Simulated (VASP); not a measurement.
Set up this calculation in VASP 6.6.1, as the native input.

```yaml
Task: single point
Functional: r2SCAN
Potentials_or_basis: VASP PAW PBE potentials, release 64 (Li_sv, H, Pd)
Cutoff: 520 eV
k_mesh: 6 × 6 × 8
Occupations: gaussian, width 0.02 eV
Spin: no spin polarisation
Dipole_correction: no
Further_INCAR_settings: ALGO = Normal; EDIFF = 1e-06; NBANDS = 17
```

The system is Li2H2Pd.

```xyz
5
Lattice="-1.5454 1.5454 5.1341 1.5454 -1.5454 5.1341 1.5454 1.5454 -5.1341" Properties=species:S:1:pos:R:3 pbc="T T T"
Li    0.0000    0.0000    6.6345
Li    0.0000    0.0000    3.6337
H     0.0000    0.0000    8.5958
H     0.0000    0.0000    1.6724
Pd    0.0000    0.0000    0.0000
```

One way to write it, as run:

POSCAR

```
Li2H2Pd
1.0
   -1.5453780211      1.5453780211      5.1340716415
    1.5453780211     -1.5453780211      5.1340716415
    1.5453780211      1.5453780211     -5.1340716415
Li H Pd
2 2 1
Direct
    0.6461221021      0.6461221021      0.0000000000
    0.3538778979      0.3538778979      0.0000000000
    0.8371319140      0.8371319140      0.0000000000
    0.1628680860      0.1628680860      0.0000000000
    0.0000000000      0.0000000000      0.0000000000
```

INCAR.step1

```
PREC = Accurate
ENCUT = 520
ISMEAR = 0
SIGMA = 0.02
LREAL = F
LASPH = T
NELM = 80
NBANDS = 17
GGA = PE
ALGO = Normal
EDIFF = 1E-4
LWAVE = T
LCHARG = F
```

INCAR.step2

```
PREC = Accurate
ENCUT = 520
EDIFF = 1E-6
ISMEAR = 0
SIGMA = 0.02
LREAL = F
LASPH = T
NELM = 80
ALGO = Normal
ISIF = 2
LWAVE = F
LCHARG = T
METAGGA = R2SCAN
LMIXTAU = T
LELF = T
LVHAR = T
NBANDS = 17
ISTART = 1
```

KPOINTS

```
regular mesh
0
Gamma
  6 6 8
```

Potentials or basis: VASP PAW PBE potentials, release 64 (Li_sv, H, Pd).

The run is started by

```sh
$ cat potpaw_PBE.64/Li_sv/POTCAR potpaw_PBE.64/H/POTCAR potpaw_PBE.64/Pd/POTCAR > POTCAR
$ cp INCAR.step1 INCAR
$ mpirun -np 1 vasp_std > vasp.out
$ cp INCAR.step2 INCAR
$ mpirun -np 1 vasp_std > vasp.out
```

It gave:

```yaml
Largest_force: 0.035 eV/Å
Band_gap_on_the_k_mesh: zero (bands 9 and 10 overlap by 0.77 eV)
```

Caveat: the PAW data sets were made with another functional, which shifts forces and pressure a little.

It took 5.9 min on 1 thread of Intel(R) Xeon(R) 6975P-C (Granite Rapids) (shared host), peak memory 0.32 GiB.
